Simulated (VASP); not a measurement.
## Ni3Pt: energy above the lowest point against volume scale, fitted and tested on a withheld row

System: Ni3Pt, 3 Ni and 1 Pt in the cell, space group Pm-3m. From the study “Ni3Pt with r2SCAN + rVV10: from relaxation to properties”.

Method: r2SCAN with rVV10, spin-polarised from a ferromagnetic start; plane waves and PAW (Ni, Pt) (VASP 6.6.1). Settings shared by all rows: PAW datasets (Ni, Pt), PAW release PBE 64, 6×6×6 k-mesh, ENCUT 400 eV, ISMEAR 1, SIGMA 0.2 eV, starting moments 0.874 0.874 0.874 0.339 μB. The run is spin-polarised, with a total moment of 2.88 μB a cell. The k-sampling is coarse for a metal, so the Fermi level, moments, pressures and the shape of the cell carry errors. Only a few collinear orders were tried, on the cell as listed. No search among competing phases was made, and a listed structure need not be the one stable at ambient conditions. All values are for a static lattice at zero temperature.

The table, with one value held back:

| volume scale | energy above the lowest point (meV/atom) |
| --- | --- |
| 0.94 | ? |
| 0.96 | 16.96 |
| 0.98 | 4.48 |
| 1 | 0.00 |
| 1.02 | 2.47 |
| 1.04 | 11.53 |
| 1.06 | 26.03 |

**Question.** What energy above the lowest point should the row at volume scale = 0.94 hold? Fit a suitable law to the other rows.

**Law.** Energy against volume follows the Birch–Murnaghan form, which is a polynomial in the Eulerian strain: third order, a cubic in t = (V/1)^(−2/3) − 1. In symbols, E = c0 + c1 t + c2 t² + c3 t³, with energy above the lowest point in meV/atom.

**Fit.** Least squares on 6 rows gives c0 = -0.037635, c1 = 62.3757, c2 = 19878.1 and c3 = 7157.76.

| volume scale | t | computed | fit | computed − fit |
| --- | --- | --- | --- | --- |
| 0.96 | 0.027588 | 16.96 | 16.963 | -0.003 |
| 0.98 | 0.01356 | 4.48 | 4.481 | -0.001 |
| 1 | 0 | 0.00 | -0.038 | 0.038 |
| 1.02 | -0.013115 | 2.47 | 2.547 | -0.077 |
| 1.04 | -0.025808 | 11.53 | 11.470 | 0.060 |
| 1.06 | -0.038101 | 26.03 | 26.047 | -0.017 |

The slope vanishes at t = -0.00157, so the minimum lies at V = 1 × (1 + t)^(−3/2) = 1.002.

**Prediction.** At volume scale = 0.94, t = 0.042113, so the law predicts 38.377 meV/atom. The computed value is 38.46 meV/atom, 0.083 above the prediction. The row lies beyond the fitted rows, so this is an extrapolation. The miss is 1.9 times the rms residual of the fit, 0.043.

Measured cost of this study's runs, whether or not they are used above (VASP, SCF, r2SCAN+rVV10, spin-polarised, Ni3Pt, 4 atoms, k-mesh 6×6×6, cutoff 400 eV): 7 runs, 93 s to 1.7 min each, on 8 MPI ranks of AMD EPYC 7R43 (Zen 3), shared host.

[Hosts, paths, dates, database ids (printed as entryN), source tags and the programs' standing remarks are cut or masked in the printed files.]

[A measured line is paired with the nearest computed mode of its activity, which favours agreement.]

[In band tables of VASP the shares of atoms and orbitals are scaled to a sum of 1 inside the atoms' spheres.]
